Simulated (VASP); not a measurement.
# TiRh3 (Pm-3m) in VASP: single point with r2SCAN

Aim: the single point of TiRh3 with r2SCAN.

Everything below comes from runs of VASP 6.6.1. Logs are shortened: lines on timing, memory, paths and dates and some standing lists are left out, and cuts for length are marked.

### 1 The structure

It takes space group Pm-3m (No. 221, cubic). Conventional cell: a = 3.821 Å, b = 3.821 Å, c = 3.821 Å, α = 90.00°, β = 90.00°, γ = 90.00°. Ti (site symmetry m-3m) is surrounded by 12 Rh at 2.70 Å. Rh (site symmetry 4/mmm) has 4 Ti at 2.70 Å and 8 Rh at 2.70 Å as nearest neighbours.

The cell comes from a database or a generator and needn't be the stable form of this composition.

### 2 Single point, r2SCAN

File POSCAR:

```
TiRh3
1.0
    3.8205924449      0.0000000000      0.0000000000
    0.0000000000      3.8205924449      0.0000000000
    0.0000000000      0.0000000000      3.8205924449
Ti Rh
1 3
Direct
    0.0000000000      0.0000000000      0.0000000000
    0.5000000000      0.5000000000      0.0000000000
    0.5000000000      0.0000000000      0.5000000000
    0.0000000000      0.5000000000      0.5000000000
```

File INCAR.step1:

```
ALGO     = Normal         # electronic algorithm
EDIFF    = 1E-4           # SCF threshold, eV
ENCUT    = 520            # plane-wave cutoff, eV
GGA      = PE             # functional
ISMEAR   = 0              # smearing method
LASPH    = T              # aspherical terms in the spheres
LCHARG   = F              # write CHGCAR
LREAL    = F              # projectors in reciprocal space
LWAVE    = T              # write WAVECAR
NBANDS   = 36             # bands
NELM     = 100            # most SCF steps
PREC     = Accurate       # precision mode
SIGMA    = 0.1            # smearing width, eV
```

File INCAR.step2:

```
ALGO     = Normal         # electronic algorithm
EDIFF    = 1E-6           # SCF threshold, eV
ENCUT    = 520            # plane-wave cutoff, eV
ISIF     = 2              # what is computed and relaxed
ISMEAR   = 0              # smearing method
ISTART   = 1            
LASPH    = T              # aspherical terms in the spheres
LCHARG   = F              # write CHGCAR
LMIXTAU  = T            
LREAL    = F              # projectors in reciprocal space
LWAVE    = F              # write WAVECAR
METAGGA  = R2SCAN         # meta-GGA
NBANDS   = 36             # bands
NELM     = 100            # most SCF steps
PREC     = Accurate       # precision mode
SIGMA    = 0.1            # smearing width, eV
```

File KPOINTS:

```
k-points
0
Gamma
  12 12 12
```

Potentials or basis: VASP PAW PBE potentials, release 64 (Ti_sv, Rh_pv).

Launch:

```
cat potpaw_PBE.64/Ti_sv/POTCAR potpaw_PBE.64/Rh_pv/POTCAR > POTCAR
cp INCAR.step1 INCAR
mpirun -np 1 vasp_std > vasp.out
cp INCAR.step2 INCAR
mpirun -np 1 vasp_std > vasp.out
```

OUTCAR:

```text
EDIFF = 1E-6
   ENCUT = 520
   ISIF = 2
   ISMEAR = 0
   ISTART = 1
   LASPH = T
   LREAL = F
   METAGGA = R2SCAN
   NELM = 100
   PREC = Accurate

 ion  position               nearest neighbor table
   1  0.000  0.000  0.000-   2 2.70   3 2.70   4 2.70   3 2.70   4 2.70   2 2.70   4 2.70   4 2.70
                             2 2.70   3 2.70   3 2.70   2 2.70
   2  0.500  0.500  0.000-   1 2.70   3 2.70   4 2.70   3 2.70   4 2.70   1 2.70   3 2.70   3 2.70
                             1 2.70   4 2.70   4 2.70   1 2.70
   3  0.500  0.000  0.500-   1 2.70   2 2.70   4 2.70   1 2.70   2 2.70   2 2.70   4 2.70   2 2.70
                             1 2.70   4 2.70   1 2.70   4 2.70
   4  0.000  0.500  0.500-   1 2.70   2 2.70   3 2.70   1 2.70   2 2.70   1 2.70   3 2.70   1 2.70
                             2 2.70   3 2.70   2 2.70   3 2.70

  LATTYP: Found a simple cubic cell.
 ALAT       =     3.8205924449

  Lattice vectors:

 A1 = (   3.8205924449,   0.0000000000,   0.0000000000)
 A2 = (   0.0000000000,   3.8205924449,   0.0000000000)
 A3 = (   0.0000000000,   0.0000000000,   3.8205924449)

Analysis of symmetry for initial positions (statically):
=====================================================================
 Subroutine PRICEL returns:
 Original cell was already a primitive cell.

 Routine SETGRP: Setting up the symmetry group for a
 simple cubic supercell.

 Subroutine GETGRP returns: Found 48 space group operations
 (whereof 48 operations were pure point group operations)
 out of a pool of 48 trial point group operations.

The static configuration has the point symmetry O_h .

Analysis of symmetry for dynamics (positions and initial velocities):
=====================================================================
 Subroutine PRICEL returns:
 Original cell was already a primitive cell.

 Routine SETGRP: Setting up the symmetry group for a
 simple cubic supercell.

 Subroutine GETGRP returns: Found 48 space group operations
 (whereof 48 operations were pure point group operations)
 out of a pool of 48 trial point group operations.

The dynamic configuration has the point symmetry O_h .

 Subroutine INISYM returns: Found 48 space group operations
 (whereof 48 operations are pure point group operations),
 and found     1 'primitive' translations

----------------------------------------------------------------------------------------

                                     Primitive cell

  volume of cell :      55.7689

  direct lattice vectors                    reciprocal lattice vectors
     3.820592445  0.000000000  0.000000000     0.261739511  0.000000000  0.000000000
     0.000000000  3.820592445  0.000000000     0.000000000  0.261739511  0.000000000
     0.000000000  0.000000000  3.820592445     0.000000000  0.000000000  0.261739511

  length of vectors
     3.820592445  3.820592445  3.820592445     0.261739511  0.261739511  0.261739511

  position of ions in fractional coordinates (direct lattice)
     0.000000000  0.000000000  0.000000000
     0.500000000  0.500000000  0.000000000
     0.500000000  0.000000000  0.500000000
     0.000000000  0.500000000  0.500000000

  ion indices of the primitive-cell ions
   primitive index   ion index
                 1           1
                 2           2
                 3           3
                 4           4

----------------------------------------------------------------------------------------

 KPOINTS: k-points

Automatic generation of k-mesh.
 Grid dimensions read from file:
 generate k-points for:   12   12   12

 Generating k-lattice:

  Cartesian coordinates                     Fractional coordinates (reciprocal lattice)
     0.021811626  0.000000000  0.000000000     0.083333333  0.000000000  0.000000000
     0.000000000  0.021811626  0.000000000     0.000000000  0.083333333  0.000000000
     0.000000000  0.000000000  0.021811626     0.000000000  0.000000000  0.083333333

  Length of vectors
     0.021811626  0.021811626  0.021811626

  Shift w.r.t. Gamma in fractional coordinates (k-lattice)
     0.000000000  0.000000000  0.000000000

 Subroutine IBZKPT returns following result:
 ===========================================

 Found     84 irreducible k-points:

 Following reciprocal coordinates:
            Coordinates               Weight
  0.000000  0.000000  0.000000      1.000000
  0.083333  0.000000  0.000000      6.000000
  0.166667  0.000000  0.000000      6.000000
  0.250000  0.000000  0.000000      6.000000
  0.333333  0.000000  0.000000      6.000000
  0.416667  0.000000  0.000000      6.000000
[... 16 lines left out ...]
  0.333333  0.333333  0.000000     12.000000
  0.416667  0.333333  0.000000     24.000000
 [... further k-points ...]
   k-points           NKPTS =     84   k-points in BZ     NKDIM =     84   number of bands    NBANDS=     36
   number of dos      NEDOS =    301   number of ions     NIONS =      4
   total plane-waves  NPLWV =  21952
   dimension x,y,z NGX =    28 NGY =   28 NGZ =   28
   dimension x,y,z NGXF=    56 NGYF=   56 NGZF=   56
   ions per type =               1   3
   NGX,Y,Z   is equivalent  to a cutoff of  12.18, 12.18, 12.18 a.u.
   NGXF,Y,Z  is equivalent  to a cutoff of  24.37, 24.37, 24.37 a.u.
 SYSTEM =  unknown system
   PREC   = accura    normal or accurate (medium, high low for compatibility)
   ISTART =      1    job   : 0-new  1-cont  2-samecut
   ICHARG =      0    charge: 1-file 2-atom 10-const
   ISPIN  =      1    spin polarized calculation?
   LNONCOLLINEAR =      F non collinear calculations
   LSORBIT =      F    spin-orbit coupling
   LASPH  =      T    aspherical Exc in radial PAW
   ENCUT  =  520.0 eV  38.22 Ry    6.18 a.u.   7.10  7.10  7.10*2*pi/ulx,y,z
   NELM   =    100;   NELMIN=  2; NELMDL=  0     # of ELM steps
   EDIFF  = 0.1E-05   stopping-criterion for ELM
   LREAL  =      F    real-space projection
   EDIFFG = 0.1E-04   stopping-criterion for IOM
   NSW    =      0    number of steps for IOM
   IBRION =     -1    ionic relax: 0-MD 1-quasi-New 2-CG
   NFREE  =      0    steps in history (QN), initial steepest desc. (CG)
   ISIF   =      2    stress and relaxation
   ISYM   =      2    0-nonsym 1-usesym 2-fastsym
   POTIM  = 0.5000    time-step for ionic-motion
   TEBEG  =    0.0;   TEEND  =   0.0 temperature during run
   PSTRESS=    0.0 pullay stress
   NELECT =      57.0000    total number of electrons
   NUPDOWN=      -1.0000    fix difference up-down
   EMIN   =  10.00;   EMAX   =-10.00  energy-range for DOS
   EFERMI =   0.00;   METHOD = LEGACY
   ISMEAR =     0;   SIGMA  =   0.10  broadening in eV -4-tet -1-fermi 0-gaus
   EFERMI_NEDOS =   21; number of points for ismear=-14 and -15
   IALGO  =     38    algorithm
   IMIX   =      4    mixing-type and parameters
     AMIX     =   0.40;   BMIX     =  1.00
     AMIX_MAG =   1.60;   BMIX_MAG =  1.00
  volume/ion in A,a.u.               =      13.94        94.09
  Fermi-wavevector in a.u.,A,eV,Ry     =   1.649057  3.116266 36.999545  2.719390
  Thomas-Fermi vector in A             =   2.738242
   LORBIT       =      0    0 simple, 1 ext, 2 COOP (PROOUT), +10 PAW based schemes
   METAGGA = R2SCAN    functional components
   LHFCALC =     F    Hartree Fock is set to
   AEXX    =    0.0000 exact exchange contribution
   IVDW    =     0    specifies the selected vdW correction
   LEPSILON=     F    determine dielectric tensor
   LRPA    =     F    only Hartree local field effects (RPA)
 non-spin polarized calculation
 Gauss-broadening in eV      SIGMA  =   0.10
  energy-cutoff  :      520.00
  volume of cell :       55.77
 maximum number of plane-waves:      1518
   NGX = 15   NGY = 15   NGZ = 15

 number of electron      57.0000052 magnetization

 Free energy of the ion-electron system (eV)
  ---------------------------------------------------
  ext. energy  EPLUGINS =         0.00000000
  ---------------------------------------------------
  free energy    TOTEN  =       -88.06534336 eV

  energy without entropy =      -88.04864730  energy(sigma->0) =      -88.05699533

 E-fermi :  11.1639     XC(G=0): -14.7529

 val. band max:       11.1624330982   @ k =   0.3333   0.0000   0.0000
 cond. band min:      11.1639882844   @ k =   0.4167   0.0000   0.0000
 fundamental gap:      0.0015551861
 Fermi energy:        11.1638652696

 k-point     1 :       0.0000    0.0000    0.0000
  band No.  band energies     occupation
      1     -48.2510      2.00000
      2     -36.8273      2.00000
      3     -36.8273      2.00000
      4     -36.8273      2.00000
      5     -36.5196      2.00000
      6     -36.5196      2.00000
[... 28 lines left out ...]
     35      14.9299      0.00000
     36      14.9299      0.00000

 k-point     2 :       0.0833    0.0000    0.0000
  band No.  band energies     occupation
      1     -48.2510      2.00000
      2     -36.8223      2.00000
      3     -36.8223      2.00000
      4     -36.8191      2.00000
      5     -36.5211      2.00000
      6     -36.5211      2.00000
[... 28 lines left out ...]
     35      14.6279      0.00000
     36      15.6865      0.00000

 k-point     3 :       0.1667    0.0000    0.0000
  band No.  band energies     occupation
      1     -48.2512      2.00000
      2     -36.8077      2.00000
      3     -36.8077      2.00000
      4     -36.7949      2.00000
      5     -36.5259      2.00000
      6     -36.5259      2.00000
[... 28 lines left out ...]
     35      14.5497      0.00000
     36      16.7766      0.00000
[... 742 lines left out ...]
 k-point    23 :       0.3333    0.3333    0.0000
  band No.  band energies     occupation
      1     -48.2513      2.00000
      2     -36.7883      2.00000
      3     -36.6913      2.00000
      4     -36.6835      2.00000
      5     -36.6136      2.00000
      6     -36.5522      2.00000
[... 28 lines left out ...]
     35      14.9567      0.00000
     36      16.0447      0.00000

 k-point    24 :       0.4167    0.3333    0.0000
  band No.  band energies     occupation
      1     -48.2512      2.00000
      2     -36.7768      2.00000
      3     -36.7259      2.00000
      4     -36.6543      2.00000
      5     -36.5916      2.00000
      6     -36.5587      2.00000
[... 28 lines left out ...]
     35      14.5078      0.00000
     36      16.4476      0.00000

 [... further k-points ...]

------------------------ aborting loop because EDIFF is reached ----------------------------------------

  FORCE on cell =-STRESS in cart. coord.  units (eV):
  Direction    XX          YY          ZZ          XY          YZ          ZX
  --------------------------------------------------------------------------------------
  -------------------------------------------------------------------------------------
  Total        0.3815456      0.3815456      0.3815456      0.0000000     -0.0000000     -0.0000000
  in kB       10.9613710     10.9613710     10.9613710      0.0000000     -0.0000000     -0.0000000
  external PRESSURE =      10.9613710 kB  Pullay stress =       0.0000000 kB

 VOLUME and BASIS-vectors are now :
 -----------------------------------------------------------------------------
  energy-cutoff  :      520.00
  volume of cell :       55.77
      direct lattice vectors                 reciprocal lattice vectors
     3.820592445  0.000000000  0.000000000     0.261739511  0.000000000  0.000000000
     0.000000000  3.820592445  0.000000000     0.000000000  0.261739511  0.000000000
     0.000000000  0.000000000  3.820592445     0.000000000  0.000000000  0.261739511

 POSITION                                       TOTAL-FORCE (eV/Angst)
 -----------------------------------------------------------------------------------
      0.00000      0.00000      0.00000         0.000000      0.000000      0.000000
      1.91030      1.91030      0.00000         0.000000      0.000000      0.000000
      1.91030      0.00000      1.91030         0.000000      0.000000      0.000000
      0.00000      1.91030      1.91030         0.000000      0.000000      0.000000
 -----------------------------------------------------------------------------------
    total drift:                                0.000000      0.000000      0.000000

  FREE ENERGIE OF THE ION-ELECTRON SYSTEM (eV)
  ---------------------------------------------------
  free  energy   TOTEN  =       -88.0653433624 eV

  energy  without entropy=      -88.0486473003  energy(sigma->0) =      -88.05699533
```

It took 7.6 min on 1 thread of Intel Xeon Platinum 8259CL at 2.50GHz (Skylake/Cascade Lake), shared host; peak memory 0.26 GiB.

Results:

```yaml
Free_energy: -88.0653 eV
Pressure: 1.1 GPa
Band_gap_on_the_k_mesh: none (metal or under the smearing width)
```

Levels at points of the mesh, in eV from the Fermi level:
| k point | band 26 | band 27 | band 28 | band 29 | band 30 | band 31 | band 32 | band 33 |
| --- | --- | --- | --- | --- | --- | --- | --- | --- |
| (0.00, 0.00, 0.00) | 0.85 | 1.39 | 1.39 | 1.39 | 2.78 | 2.78 | 3.40 | 3.40 |
| (0.50, 0.00, 0.00) | -1.18 | -1.18 | -0.99 | 0.01 | 1.12 | 1.12 | 1.39 | 1.86 |
| (0.50, 0.50, 0.00) | -1.65 | -1.65 | -1.16 | -0.88 | -0.75 | 1.53 | 1.53 | 1.72 |
| (0.50, 0.50, 0.50) | 0.93 | 0.93 | 0.93 | 1.07 | 1.07 | 1.07 | 1.18 | 2.62 |

Caveat: the PAW data sets were made with another functional, which shifts forces and pressure a little.
